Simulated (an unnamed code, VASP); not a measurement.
# Cross-check of AlAs between VASP and the unnamed code, part 2 of 2

One calculation is typed for both programs; each brings its own data sets. How far apart do they land? The cell is taken from a series of runs on this material, whose earlier steps may have relaxed, scaled, displaced or heated it; both programs get it as it stands.

VASP 6.6.1 and the unnamed code.

So far: Set-up; VASP: zone-centre phonons, LDA.

### Step 3. The unnamed code: zone-centre phonons, LDA

Level of this step: the unnamed code beside VASP: Kohn-Sham DFT, plane waves, LDA (unnamed code).

The unnamed code runs on its PAW soft_1 files.

The same cell, functional (in two slightly different forms) and mesh now go to the unnamed code, which takes its cutoff from its data sets.

Input file input.yaml:

```yaml
crystal:
  lattice:
    - [0.0, 2.927014182, 2.6939945323]
    - [2.927014182, 0.0, 2.6939945323]
    - [2.927014182, 2.927014182, 0.0]
  atoms:
    - { symbol: Al, position: [0.0, 0.0, 0.0] }
    - { symbol: As, position: [0.75, 0.75, 0.75] }
kpoints:
  mp_grid: { grid: [12, 12, 12] }
hamiltonian:
  xc: lda
  pseudopotentials: { kind: paw, paw: { folder: soft_1 }, xc_functional: pbe }
scf:
  occupations: { method: fixed }
output:
  eigenvalues: true
phonons:
  method: dfpt
  dielectric: true
  rigid_motions: translations
```

The run is started by

```sh
$ dft run input.yaml --threads 4 --pin off --max-ram 10240MiB --backend cpu --events-out ev --progress --plain --runs-dir out
```

Numbers of over 12 decimals in the logs are rounded to 6 here.

Log:

```text
Engine: dft, x86_64-unknown-linux-gnu
Pseudopotentials: kind: paw
Pseudopotential: Al, paw, valence charge 3, recommended cutoff 420 eV (normal), soft_1/Al.paw
Pseudopotential: As, paw, valence charge 15, recommended cutoff 420 eV (normal), soft_1/As.paw
Functional definition: SPW92
  exchange = slater_x
  correlation = pw_c
Crystal: 2 atoms, lattice volume = 46.161 Å³
Basis set: ecut = 420 eV, 917 PW (Γ), exchange–correlation on 60×60×60 points (8 copies of the dense FFT grid, shifted against one another)
Bands: 13, of which v1, the nominal top of the filled ones, is band 9 counted from 1 (8 counted from 0)
Symmetry: 8 space group operations
k-points: 868 of 1728 (irreducible under 1 space group operation, time reversal used)
Non-local potential: Al, projectors of the file, l = 0: 2, l = 1: 2, l = 2: 1
Non-local potential: As, projectors of the file, l = 0: 2, l = 1: 2, l = 2: 3, l = 3: 1
PAW form: soft (Blöchl's): semilocal exchange-correlation on the pseudo side does not see the compensation charge
PAW frozen core: Al, regenerated for the run's functional, and the local potential with it (the file was generated under x = pbe(κ = 0.804, μ = 0.219515), c = pbe(β = 0.066725))
PAW frozen core: As, regenerated for the run's functional, and the local potential with it (the file was generated under x = pbe(κ = 0.804, μ = 0.219515), c = pbe(β = 0.066725))
PAW one-centre angular grid: Al, 110 points (default); XC on 64 Gauss nodes
PAW one-centre angular grid: As, 590 points (default); XC on 64 Gauss nodes
Initial density: superposition of atomic densities (chi_scale 0.1, normalization cell, long waves kept (reshape's long-wave potential 0.00 eV rms))
Initial wavefunctions: pseudopotential atomic-orbital guess
Functional: x = slater, c = lda
SCF iter   1: F=—  HF=-5287.698835 eV  |F-HF|=—  |Δ(HF+E_count)|=         —  Δρ=3.63e-2  dr2=7.43e-1  ethr=3.10e-3  ⟨swp⟩=4.7  Hψ=58291  notcnv=0  defer=1616
preconditioner: auto → none  [insulator: Δε(μ)=1.480 eV  Ē_g=10.000 eV  n_scr=12 (ndim 8)  ℏωp=15.5 eV  f_vac=0.000  ε∞_Penn≈3.4]
SCF iter   2: F=—  HF=-5287.477521 eV  |F-HF|=—  |Δ(HF+E_count)|=   2.21e-1  Δρ=1.53e-2  dr2=8.09e-2  ethr=3.10e-3  ⟨swp⟩=2.0  Hψ=20630  notcnv=0  defer=1576
SCF iter   3: F=—  HF=-5287.454018 eV  |F-HF|=—  |Δ(HF+E_count)|=   2.35e-2  Δρ=4.29e-3  dr2=8.84e-3  ethr=4.49e-4  ⟨swp⟩=2.7  Hψ=20590  notcnv=0  defer=1652
SCF iter   4: F=—  HF=-5287.450546 eV  |F-HF|=—  |Δ(HF+E_count)|=   3.47e-3  Δρ=8.72e-4  dr2=1.99e-4  ethr=4.91e-5  ⟨swp⟩=2.1  Hψ=20469  notcnv=0  defer=1736
SCF iter   5: F=—  HF=-5287.450507 eV  |F-HF|=—  |Δ(HF+E_count)|=   3.93e-5  Δρ=1.69e-4  dr2=5.08e-6  ethr=1.10e-6  ⟨swp⟩=3.0  Hψ=17523  notcnv=0  defer=1736
SCF iter   6: F=—  HF=-5287.450507 eV  |F-HF|=—  |Δ(HF+E_count)|=   3.71e-7  Δρ=1.99e-5  dr2=6.62e-8  ethr=2.82e-8  ⟨swp⟩=2.0  Hψ=18390  notcnv=0
SCF iter   7: F=—  HF=-5287.450507 eV  |F-HF|=—  |Δ(HF+E_count)|=   1.50e-7  Δρ=8.70e-7  dr2=2.39e-10  ethr=3.68e-10  ⟨swp⟩=2.6  Hψ=18791  notcnv=0
SCF iter   8: F=-5287.450507 eV  HF=-5287.450507 eV  |F-HF|=9.09e-13  |Δ(HF+E_count)|=  1.61e-10  Δρ=7.51e-8  dr2=1.01e-12  ethr=1.00e-12  ⟨swp⟩=7.4  Hψ=66392  notcnv=0
SCF 1 converged in 8 iterations: F = -5287.450507 eV  dr2 = 1.01e-12
  greatest PAW one-centre occupation: 0.999 electrons in one spin orbital (limit 2), on the As atom at site 1 (counted from 0), in its partial waves of l = 2
NSCF: frozen V_eff on 3 k-points
DFPT response loops at Γ: preconditioner auto → none (the input reference at scf.mixing.eps_inf says where Resta's filter doesn't serve); β = 0.50; Broyden in place of MSR1
── the response to a field inside a basis, on 12×12×12 k-points: an SCF that follows is theirs, and a resumed run solves both again ──
Bands: 10, of which v1, the nominal top of the filled ones, is band 9 counted from 1 (8 counted from 0)
k-points: 468 of 1728 (irreducible under 2 space group operations, time reversal used)
Initial density: handed on by an earlier stage of this run
Initial wavefunctions: pseudopotential atomic-orbital guess (no wavefunctions were taken with the density)
Eigensolver: Dense (468 Hₖ)
SCF iter   1: F=—  HF=-5287.449694 eV  |F-HF|=—  |Δ(HF+E_count)|=         —  Δρ=7.43e-5  dr2=8.98e-7  ethr=1.00e-1
preconditioner: auto → none  [insulator: Δε(μ)=1.056 eV  Ē_g=7.535 eV  n_scr=12 (ndim 8)  ℏωp=15.5 eV  f_vac=0.001  ε∞_Penn≈5.2]
SCF iter   2: F=—  HF=-5287.449694 eV  |F-HF|=—  |Δ(HF+E_count)|=   1.84e-7  Δρ=4.11e-5  dr2=3.14e-7  ethr=4.99e-9
SCF iter   3: F=-5287.449694 eV  HF=-5287.449694 eV  |F-HF|=3.69e-8  |Δ(HF+E_count)|=   6.99e-8  Δρ=8.99e-6  dr2=2.92e-8  ethr=1.75e-9
SCF 1 converged in 3 iterations: F = -5287.449694 eV  dr2 = 2.92e-8
DFPT response loops at Γ: mixed as the last ones told, above
WARN: field response: ε∞ stands inside a basis, on 12×12×12 points; the force constants stand on the 12×12×12 k-mesh, whose period is 12.50 times the interband length at k = (0.0000, 0.0000, 0.0000), direct gap 1.429 eV, under 14: take them and everything formed from them as unconverged, and compare with a denser kpoints.mp_grid
SCF converged after 8 iterations
Free energy (F): -5287.450507 eV
Harris-Foulkes:  -5287.450507 eV  (|F-HF|=9.09e-13)
Internal energy: -5287.450507 eV  (E = F + TS)
E sigma→0 (E₀):  -5287.450507 eV
Fermi energy:    5.919490 eV
--- Per-component energies (eV) ---
  E_band       = -280.105533
  E_kinetic    = 120.716087
  E_local      = -2399.555645  (includes V_loc(G=0)·N_el)
  E_nonlocal   = -379.051641
  E_hartree    = 1301.670512
  E_xc         = -107.449496
  E_vxc        = -103.298816  (∫ρ·V_xc dr)
  E_paw        = -2377.566920  (= ΣΔE_a)
  E_vpaw       = -122.256527  (= ΣTr[D̂ρ^β])
  E_aug_tail   = -0.000010  (compensation charges beyond the density's cutoff)
  E_ewald      = -1448.344339
  E_core_change = 2.130946  (= ΣΔE_core)
  E_smearing   = -0.000000  (= −TS)
  E_closure    = 0.000000  (closes the sum)
  Σ components = -5287.450507   (vs F -5287.450507, Δ=0.00e0)
--- Band table (eV; the first three rows and the last of 868) ---
  k-point 0: bands = [... 5 lower, -6.1239, 5.5707, 5.5707, 5.9195, 7.3485, 9.8550, 9.9962, 9.9962]
  k-point 1: bands = [... 5 lower, -6.0572, 4.8491, 5.4785, 5.7621, 7.9349, 9.8790, 10.1202, 10.1816]
  k-point 2: bands = [... 5 lower, -5.8633, 3.5608, 5.2541, 5.6063, 8.2486, 10.2305, 10.3432, 10.8278]
  k-point 867: bands = [... 5 lower, -4.7563, 0.1848, 4.5759, 5.1755, 7.5159, 10.0070, 10.7969, 13.3145]
--- Phonons (Γ-DFPT): 4 representative perturbations + reference, on 868 of 1728 k-points (Σ response iterations 12) ---
  k mesh reduced under 1 symmetry operation, with k and −k counted as one. Each operation leaves every solved perturbation unchanged. A smaller set is not considered because the run solves the response to a homogeneous field
  ASR residual: 2.166e-5 → 0.000e0 eV/Å²; symmetrization residual: 1.449e-6 eV/Å²
  ASR residual per site (eV/Å²): 3.95e-6 2.17e-5
  Γ frequencies (cm⁻¹): 0.00 0.00 0.00 336.22 343.06 343.06
  ε∞ (high-frequency dielectric tensor):
       10.016248     0.000000    -0.000000
        0.000000    10.016248     0.000000
       -0.000000     0.000000     9.584009
  ε⁰ (static dielectric tensor: ions relaxed, cell fixed):
       12.481795     0.000000    -0.000000
        0.000000    12.481795     0.000000
       -0.000000     0.000000    11.382894
  ε⁰ − ε∞ (ionic part):
        2.465547    -0.000000    -0.000000
       -0.000000     2.465547     0.000000
       -0.000000     0.000000     1.798885
  softest optical mode at Γ: 336.22 cm⁻¹; the repairs (sum rule, projections) moved no ω² at Γ by more than (0.41 cm⁻¹)²
  Born effective charges Z* (e; rows j = field, columns β = displacement):
    site 0:
         2.32376    0.00000    0.00000
        -0.00000    2.32376    0.00000
        -0.00000    0.00000    1.94535
    site 1:
        -2.32376    0.00000    0.00000
         0.00000   -2.32376    0.00000
         0.00000   -0.00000   -1.94535
  Z* charge neutrality: 1.300e-4 e pre-enforcement
  solved inside a basis spanned on kpoints, on 12×12×12 k-points, its susceptibility summed on 16×16×16: ε∞ is read to err by 3.2e-2, Z* by 1.6e-2 e (field_mesh: kpoints solves on kpoints); Z* is corrected for what the basis lacks
  optical modes at Γ without the LO–TO term, one row a degenerate level:
      ω (cm⁻¹)  modes    IR ((D/Å)²/amu)
        336.22      1             4.4012
        343.06      2            12.5600
  optical modes at Γ + LO–TO along q̂ = [1.0000, 0.0000, 0.0000]:
      ω (cm⁻¹)  modes    IR ((D/Å)²/amu)
        336.22      1             4.4012
        343.06      1             6.2800
        382.96      1             6.2800
  optical modes at Γ + LO–TO along q̂ = [0.0000, 1.0000, 0.0000]:
      ω (cm⁻¹)  modes    IR ((D/Å)²/amu)
        336.22      1             4.4012
        343.06      1             6.2800
        382.96      1             6.2800
  optical modes at Γ + LO–TO along q̂ = [0.0000, 0.0000, 1.0000]:
      ω (cm⁻¹)  modes    IR ((D/Å)²/amu)
        343.06      2            12.5600
        366.42      1             4.4012
```

Elapsed: 3.9 min, on 4 threads of Intel Xeon at 2.50GHz (Skylake/Cascade Lake), shared host; peak memory 2 GiB.

In the SCF lines HF is the Harris–Foulkes energy and dr2 the Hartree energy of the density residual, in eV; the loop may stop once dr2 is under the threshold and the program's other checks hold. Hψ counts applications of the Hamiltonian.

### Step 4. Differences

Known differences besides the potentials themselves: the two LDA forms differ slightly; fixed occupations in the unnamed code, narrow Gaussian smearing in VASP; VASP's response is taken on the typed mesh, the unnamed code refines its own for the field response alone; the data sets hold 18 valence electrons in the unnamed code (on its PAW soft_1 files) and 8 in VASP; the cutoff is 420 eV in the unnamed code and 500 eV in VASP; VASP's log shows a relativistic correction to its local exchange, the unnamed code's none. Total energies have different zeros and are not compared.

Both answers:

```
                                     quantity  unnamed  VASP  difference
                                        ε∞ xx   10.02  10.08     -0.60 %
                                        ε∞ yy   10.02  10.08     -0.60 %
                                        ε∞ zz    9.58   9.68     -1.00 %
Born charge of Al1 (mean of the diagonal) (e)    2.20   2.18       +0.02
Born charge of As2 (mean of the diagonal) (e)   -2.20  -2.18       -0.02
                        optical mode 1 (cm⁻¹)   336.2  338.3     -0.61 %
                   optical mode 2 to 3 (cm⁻¹)   343.1  345.6     -0.73 %
```

Modes are paired by rising frequency, not by their patterns, so a pair may set unlike modes beside each other; they are those without the splitting of longitudinal modes.

### Step 5. Outcome

| Quantity | Value |
| --- | --- |
| r.m.s. difference of the optical zone-centre modes, each program's sorted by frequency (zone-centre phonons, LDA) | 2.4 cm⁻¹ |
| difference in ε∞ zz (zone-centre phonons, LDA) | -1.0 % |

**Reading.** The r.m.s. difference of the optical zone-centre modes, each program's sorted by frequency is 2.4 cm⁻¹ (zone-centre phonons, LDA). The data sets hold unlike numbers of valence electrons (18 in the unnamed code and 8 in VASP), so part of the differences may come from the potentials. Among the rows given in per cent, the largest difference of the zone-centre phonons, LDA pair is in ε∞ zz, -1.0 %. Such differences can come from data sets, numerical settings and the points named under the comparisons, not from the functional's error against experiment.

[Lines on the potential files, build, host, timing and source positions are cut from VASP's logs without a mark.]

[Logs are printed without paths, hosts, clocks, repeated set-up lines and the standing remarks that a program may print on its own settings, such as how far it seeks lower states.]

[Hosts, paths, dates, database ids (printed as entryN), source tags and the programs' standing remarks are cut or masked in the printed files.]

[VASP runs that did not converge can be left out without a line of their own.]
